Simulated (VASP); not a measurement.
# Si15P (a cell with a defect) in VASP: a series of runs

Si15P (a cell with a defect) is run at these levels: PBE; tasks: single point.

Program: VASP 6.6.1. These are calculated values, not measurements. Logs are shortened: lines on timing, memory, paths and dates and some standing lists are left out, and cuts for length are marked.

## (1) The cell of the first run

The cell holds a defect, 32 atoms: a = 9.474 Å, b = 9.474 Å, c = 9.474 Å, α = 109.47°, β = 109.47°, γ = 109.47°.

## (2) Single point, PBE

INCAR reads:

```
PREC     = Accurate       # precision mode
ENCUT    = 400            # plane-wave cutoff, eV
EDIFF    = 1E-6           # SCF threshold, eV
ISMEAR   = 0              # smearing method
SIGMA    = 0.01           # smearing width, eV
LREAL    = Auto         
LASPH    = T              # aspherical terms in the spheres
NELM     = 120            # most SCF steps
ALGO     = Normal         # electronic algorithm
ISIF     = 2              # what is computed and relaxed
LWAVE    = F              # write WAVECAR
LCHARG   = T              # write CHGCAR
GGA      = PE             # functional
LELF     = T              # ELF
LVHAR    = T            
NELECT   = 128.0        
NBANDS   = 87             # bands
GGA_COMPAT= F
```

KPOINTS reads:

```
Automatic mesh
0
Gamma
  1 1 1
  0.25 0.25 0.25
```

POSCAR reads:

```
Si15P
1.0
   -5.4697269702      5.4697269702      5.4697269702
    5.4697269702     -5.4697269702      5.4697269702
    5.4697269702      5.4697269702     -5.4697269702
Si P
30 2
Direct
    0.0016889156     -0.0002277388      0.2511247077
    0.0016823570      0.2508002289      0.0000580099
   -0.0000029791      0.5000146823      0.7477541136
   -0.0000747569      0.7473641865      0.5002016597
    0.2496117091     -0.0009396941     -0.0007428048
    0.2504727953      0.2486768108      0.7489813751
    0.2505131572      0.7488591895      0.2489989454
    0.5017579735     -0.0000620282      0.7512400593
    0.4984911384      0.2492061628      0.5002541996
    0.4984733816      0.5000137010      0.2494557349
    0.5016854031      0.7507006178      0.0001829966
    0.7504582202      0.0008786609      0.5002263425
    0.7522567679      0.2521907283      0.2524541838
    0.7505151853      0.4999201669      0.0010986798
    0.7491165674      0.7506057358      0.7508679962
    0.0006636779     -0.0012353995      0.4999971184
    0.0018486509      0.2491956690      0.2494831767
    0.0007680614      0.4997301033     -0.0008422055
   -0.0013760327      0.7476363713      0.7479113438
    0.2492838933     -0.0001556622      0.2489813192
    0.2493051546      0.2487831190      0.0001104754
    0.2523820666      0.4997795903      0.7507188843
    0.2525210004      0.7506865071      0.5001839052
    0.5016366892      0.0005436794      0.0009906903
    0.5003373990      0.2510676415      0.7514135664
    0.5003554683      0.7511600612      0.2513432686
    0.7493486241     -0.0000401782      0.7490815368
    0.7510925148      0.2523606434      0.5002079766
    0.7510050330      0.4998763180      0.2524579258
    0.7493145273      0.7487255990      0.0001284800
    0.2525604262      0.4999907638      0.5001655907
    0.4985255126      0.4998990175      0.5001339505
```

Potentials or basis: VASP PAW PBE potentials, release 64 (Si, P).

Run with:

```sh
cat potpaw_PBE.64/Si/POTCAR potpaw_PBE.64/P/POTCAR > POTCAR
mpirun -np 1 vasp_std > vasp.out
```

OUTCAR:

```text
PREC = Accurate
   ENCUT = 400
   EDIFF = 1E-6
   ISMEAR = 0
   LREAL = Auto
   LASPH = T
   NELM = 120
   ISIF = 2
   GGA = PE
   NELECT = 128.0

 ion  position               nearest neighbor table
   1  0.002  1.000  0.251-  20 2.35  16 2.36  17 2.37  30 2.38
   2  0.002  0.251  0.000-  21 2.35  18 2.36  17 2.37  27 2.38
   3  1.000  0.500  0.748-  19 2.35  28 2.35  18 2.38  22 2.38
   4  1.000  0.747  0.500-  29 2.35  19 2.35  16 2.38  23 2.38
   5  0.250  0.999  0.999-  21 2.36  20 2.36  24 2.38  19 2.38
   6  0.250  0.249  0.749-  25 2.35  16 2.36  22 2.37  21 2.38
[... 24 lines left out ...]
  31  0.253  0.500  0.500-  32 2.33  22 2.37  23 2.38  17 2.38
  32  0.499  0.500  0.500-  31 2.33  15 2.37  10 2.38   9 2.38

  LATTYP: Found a body centered cubic cell.
 ALAT       =    10.9394539404

  Lattice vectors:

 A1 = (  -5.4697269702,   5.4697269702,   5.4697269702)
 A2 = (   5.4697269702,  -5.4697269702,   5.4697269702)
 A3 = (   5.4697269702,   5.4697269702,  -5.4697269702)

Analysis of symmetry for initial positions (statically):
=====================================================================
 Subroutine PRICEL returns:
 Original cell was already a primitive cell.

 Routine SETGRP: Setting up the symmetry group for a
 body centered cubic supercell.

 Subroutine GETGRP returns: Found  1 space group operations
 (whereof  1 operations were pure point group operations)
 out of a pool of 48 trial point group operations.

The static configuration has the point symmetry C_1 .

Analysis of symmetry for dynamics (positions and initial velocities):
=====================================================================
 Subroutine PRICEL returns:
 Original cell was already a primitive cell.

 Routine SETGRP: Setting up the symmetry group for a
 body centered cubic supercell.

 Subroutine GETGRP returns: Found  1 space group operations
 (whereof  1 operations were pure point group operations)
 out of a pool of 48 trial point group operations.

The dynamic configuration has the point symmetry C_1 .

 Subroutine INISYM returns: Found  1 space group operations
 (whereof  1 operations are pure point group operations),
 and found     1 'primitive' translations

[... 133 lines left out ...]
   NSW    =      0    number of steps for IOM
   IBRION =     -1    ionic relax: 0-MD 1-quasi-New 2-CG
   NFREE  =      0    steps in history (QN), initial steepest desc. (CG)
   ISIF   =      2    stress and relaxation
   ISYM   =      2    0-nonsym 1-usesym 2-fastsym
   POTIM  = 0.5000    time-step for ionic-motion
   TEBEG  =    0.0;   TEEND  =   0.0 temperature during run
   PSTRESS=    0.0 pullay stress
   NELECT =     128.0000    total number of electrons
   NUPDOWN=      -1.0000    fix difference up-down
   EMIN   =  10.00;   EMAX   =-10.00  energy-range for DOS
   EFERMI =   0.00;   METHOD = LEGACY
   ISMEAR =     0;   SIGMA  =   0.01  broadening in eV -4-tet -1-fermi 0-gaus
   EFERMI_NEDOS =   21; number of points for ismear=-14 and -15
   IALGO  =     38    algorithm
   IMIX   =      4    mixing-type and parameters
     AMIX     =   0.40;   BMIX     =  1.00
     AMIX_MAG =   1.60;   BMIX_MAG =  1.00
  volume/ion in A,a.u.               =      20.46       138.04
  Fermi-wavevector in a.u.,A,eV,Ry     =   0.950224  1.795662 12.285041  0.902925
  Thomas-Fermi vector in A             =   2.078580
   LORBIT       =      0    0 simple, 1 ext, 2 COOP (PROOUT), +10 PAW based schemes
   GGA     = PE    functional components
   LHFCALC =     F    Hartree Fock is set to
   AEXX    =    0.0000 exact exchange contribution
   IVDW    =     0    specifies the selected vdW correction
   LEPSILON=     F    determine dielectric tensor
   LRPA    =     F    only Hartree local field effects (RPA)
 non-spin polarized calculation
 Gauss-broadening in eV      SIGMA  =   0.01
  energy-cutoff  :      400.00
  volume of cell :      654.57
 maximum number of plane-waves:     11872
 NGX is ok and might be reduce to    64
   NGX = 31   NGY = 31   NGZ = 31

 number of electron     127.9999989 magnetization

 Free energy of the ion-electron system (eV)
  ---------------------------------------------------
  ext. energy  EPLUGINS =         0.00000000
  ---------------------------------------------------
  free energy    TOTEN  =      -182.65781341 eV

  energy without entropy =     -182.65781341  energy(sigma->0) =     -182.65781341

 E-fermi :   5.0445     XC(G=0):  -9.2500

 val. band max:        4.9787346413   @ k =   0.2500   0.2500   0.2500
 cond. band min:       6.2249623194   @ k =   0.2500   0.2500   0.2500
 fundamental gap:      1.2462276781
 Fermi energy:         5.0445221692

 k-point     1 :       0.2500    0.2500    0.2500
  band No.  band energies     occupation
      1      -7.4574      2.00000
      2      -5.8667      2.00000
      3      -5.3099      2.00000
      4      -5.3095      2.00000
      5      -4.7736      2.00000
      6      -4.5522      2.00000
[... 68 lines left out ...]
     75       7.2832      0.00000
     76       7.3354      0.00000
 [bands above 76 left out]

------------------------ aborting loop because EDIFF is reached ----------------------------------------

  FORCE on cell =-STRESS in cart. coord.  units (eV):
  Direction    XX          YY          ZZ          XY          YZ          ZX
  --------------------------------------------------------------------------------------
  -------------------------------------------------------------------------------------
  Total      -21.3127168    -21.3143734    -21.3134567     -0.2313150      0.2327135     -0.2347988
  in kB      -52.1665912    -52.1706462    -52.1684023     -0.5661838      0.5696069     -0.5747109
  external PRESSURE =     -52.1685466 kB  Pullay stress =       0.0000000 kB

 VOLUME and BASIS-vectors are now :
 -----------------------------------------------------------------------------
  energy-cutoff  :      400.00
  volume of cell :      654.57
      direct lattice vectors                 reciprocal lattice vectors
    -5.469726970  5.469726970  5.469726970     0.000000000  0.091412241  0.091412241
     5.469726970 -5.469726970  5.469726970     0.091412241  0.000000000  0.091412241
     5.469726970  5.469726970 -5.469726970     0.091412241  0.091412241  0.000000000

 POSITION                                       TOTAL-FORCE (eV/Angst)
 -----------------------------------------------------------------------------------
      6.83283     -4.08566      4.10414        -0.001465     -0.000551     -0.000611
      1.36292     -1.36229      1.38069         0.001083      0.002510      0.003963
      1.35524      6.82478      4.11464         0.000126      0.000659     -0.005399
      1.35453      4.11741      6.82123         0.002377     -0.003977      0.001257
      9.56494      1.36638      1.36423         0.001533     -0.000947     -0.007392
      4.08690      4.10655     -1.36651        -0.000360      0.004690     -0.002754
[... 24 lines left out ...]
      4.08915      1.38239      1.38048        -0.024114      0.019382      0.017158
      2.74311      2.72808      2.72551         0.021083     -0.020415     -0.022410
 -----------------------------------------------------------------------------------
    total drift:                                0.000017      0.002755     -0.003791

  FREE ENERGIE OF THE ION-ELECTRON SYSTEM (eV)
  ---------------------------------------------------
  free  energy   TOTEN  =      -182.6578134115 eV

  energy  without entropy=     -182.6578134115  energy(sigma->0) =     -182.65781341
```

Wall time 2.2 min (1 thread of Intel Xeon (Emerald Rapids), shared host); peak memory 0.54 GiB.

What came out:

```yaml
Free_energy: -182.6578 eV
Largest_force: 0.037 eV/Å
```

Forces in eV/Å, atoms in the order of the input:
```
Si  -0.001 -0.001 -0.001
Si   0.001  0.003  0.004
Si   0.000  0.001 -0.005
Si   0.002 -0.004  0.001
Si   0.002 -0.001 -0.007
Si   0.000  0.005 -0.003
Si  -0.006  0.004  0.002
Si   0.008  0.002  0.006
Si   0.001 -0.005  0.001
Si   0.002  0.002 -0.005
Si   0.006 -0.001  0.008
Si  -0.001 -0.005  0.001
Si   0.002  0.003  0.002
Si  -0.001 -0.005 -0.005
Si  -0.004 -0.007 -0.003
Si   0.005  0.001  0.003
Si   0.003  0.002  0.002
Si   0.004  0.000  0.003
Si  -0.006  0.002  0.005
Si   0.002 -0.004  0.001
Si  -0.003 -0.004  0.000
Si  -0.004  0.003  0.008
Si  -0.009  0.004 -0.003
Si  -0.002 -0.001  0.004
Si  -0.007  0.007 -0.001
Si  -0.001  0.000  0.001
Si   0.002 -0.007 -0.002
Si  -0.002 -0.002 -0.001
Si   0.001  0.005 -0.005
Si   0.009  0.005 -0.005
P   -0.024  0.019  0.017
P    0.021 -0.020 -0.022
```

Caveat: the k points lie up to 0.81 Å⁻¹ apart, too coarse for converged energies, forces and pressures; the cell carries a net charge on a neutralising background, which shifts energy and pressure; the cell is charged against a uniform background, so pressure and absolute levels hang on convention.

## (3) Single point, PBE, collinear spin

INCAR reads:

```
SYSTEM = Si15P
  ALGO = Normal
  EDIFF = 1E-6
  ENCUT = 400
  GGA = PE
  GGA_COMPAT = .FALSE.
  ISIF = 2
  ISMEAR = -1
  ISPIN = 2
  LASPH = .TRUE.
  LCHARG = .TRUE.
  LELF = .TRUE.
  LORBIT = 11
  LREAL = Auto
  LVHAR = .TRUE.
  LWAVE = .FALSE.
  MAGMOM = 0 0 0 0 0.01 0 0 0 0.01 0.01 0 0.01 0 0.01 0.01 0.01 0.01 0.01 0 0 0 0.01 0.01 0.01 0 0 0 0 0 0 0.15 0.15
  NBANDS = 91
  NELECT = 129.0
  NELM = 200
  NUPDOWN = 1.0
  PREC = Accurate
  SIGMA = 0.01
```

KPOINTS reads:

```
k-points
0
G
  1 1 1
  0 0 0
```

POSCAR reads:

```
Si15P
1.0
   -5.4697269702      5.4697269702      5.4697269702
    5.4697269702     -5.4697269702      5.4697269702
    5.4697269702      5.4697269702     -5.4697269702
Si P
30 2
Direct
    0.0005411843      0.0013317021      0.2504119660
    0.0005221791      0.2504500416      0.0013137586
   -0.0024264261      0.4994018403      0.7490200170
   -0.0024277435      0.7490821587      0.4993972688
    0.2499632120     -0.0006062504     -0.0006319784
    0.2494832016      0.2502550871      0.7483290688
    0.2494824865      0.7483344485      0.2502460224
    0.4986145897     -0.0025475280      0.7484560458
    0.5039859881      0.2513577729      0.4994069117
    0.5040035254      0.4994050082      0.2513164499
    0.4986069398      0.7485064739     -0.0025470718
    0.7499908966     -0.0005252564      0.4993874371
    0.7478208340      0.2496507278      0.2496417798
    0.7499907649      0.4994183788     -0.0005434169
    0.7520898463      0.7474643423      0.7474602722
   -0.0010140244     -0.0006594260      0.4993563536
   -0.0030562811      0.2513051544      0.2512902284
   -0.0010139051      0.4993919515     -0.0007033468
    0.0011983074      0.7491003903      0.7490836970
    0.2504433659      0.0013313752      0.2503066757
    0.2504154661      0.2503230653      0.0013124673
    0.2450711894      0.4993823088      0.7474698269
    0.2450483491      0.7474716684      0.4993644971
    0.4990032950     -0.0005988503     -0.0006378403
    0.4995348842      0.2504309835      0.7485017984
    0.4995343412      0.7485089014      0.2504134856
    0.7485248182     -0.0025356005      0.7483585614
    0.7514575154      0.2497560388      0.4993609074
    0.7514995509      0.4993833862      0.2497486212
    0.7485065132      0.7483866645     -0.0025410073
    0.2365700275      0.4993763768      0.4993665553
    0.5124160275      0.4994269807      0.4993921078
```

Potentials or basis: VASP PAW PBE potentials, release 64 (Si, P).

Run with:

```sh
cat potpaw_PBE.64/Si/POTCAR potpaw_PBE.64/P/POTCAR > POTCAR
mpirun -np 1 vasp_gam > vasp.out
```

It took 3.9 min on 1 thread of Intel Xeon 8481C, shared host; peak memory 0.72 GiB.

The run converged. Its results:

```
Free energy                                           : -174.6921 eV
Largest force                                         : 0.226 eV/Å
Net moment                                            : 1.00 μB per cell
Site moments                                          : Si +0.00, +0.01, -0.00 (each value once); P +0.13 μB
Valence electrons inside the program's atomic spheres : Si 1.67, 1.68, 1.65 (each value once); P 2.48
```

Forces in eV/Å, atoms in the order of the input:
```
Si  -0.055 -0.027  0.079
Si  -0.055  0.079 -0.027
Si  -0.059  0.038  0.058
Si  -0.059  0.059  0.037
Si   0.054 -0.095 -0.095
Si   0.027  0.056  0.078
Si   0.027  0.077  0.057
Si  -0.077 -0.027  0.056
Si  -0.095  0.095 -0.179
Si  -0.094 -0.179  0.096
Si  -0.077  0.056 -0.027
Si   0.092 -0.095 -0.056
Si  -0.036  0.060  0.060
Si   0.092 -0.056 -0.095
Si   0.181  0.095  0.096
Si  -0.095  0.093  0.055
Si  -0.180 -0.095 -0.095
Si  -0.095  0.054  0.093
Si   0.036 -0.060 -0.060
Si   0.079  0.026 -0.054
Si   0.079 -0.053  0.027
Si   0.095  0.179 -0.096
Si   0.095 -0.096  0.179
Si  -0.057  0.093  0.093
Si  -0.027 -0.078 -0.056
Si  -0.027 -0.055 -0.078
Si   0.056  0.028 -0.078
Si   0.058 -0.058 -0.037
Si   0.059 -0.038 -0.059
Si   0.056 -0.078  0.027
P   -0.098  0.100  0.100
P    0.098 -0.099 -0.100
```

Caveat: the k points lie up to 0.81 Å⁻¹ apart, too coarse for converged energies, forces and pressures; the cell carries a net charge on a neutralising background, which shifts energy and pressure; the cell is charged against a uniform background, so pressure and absolute levels hang on convention; the total moment is fixed, so each spin has its own Fermi level and the state may be an excited one.
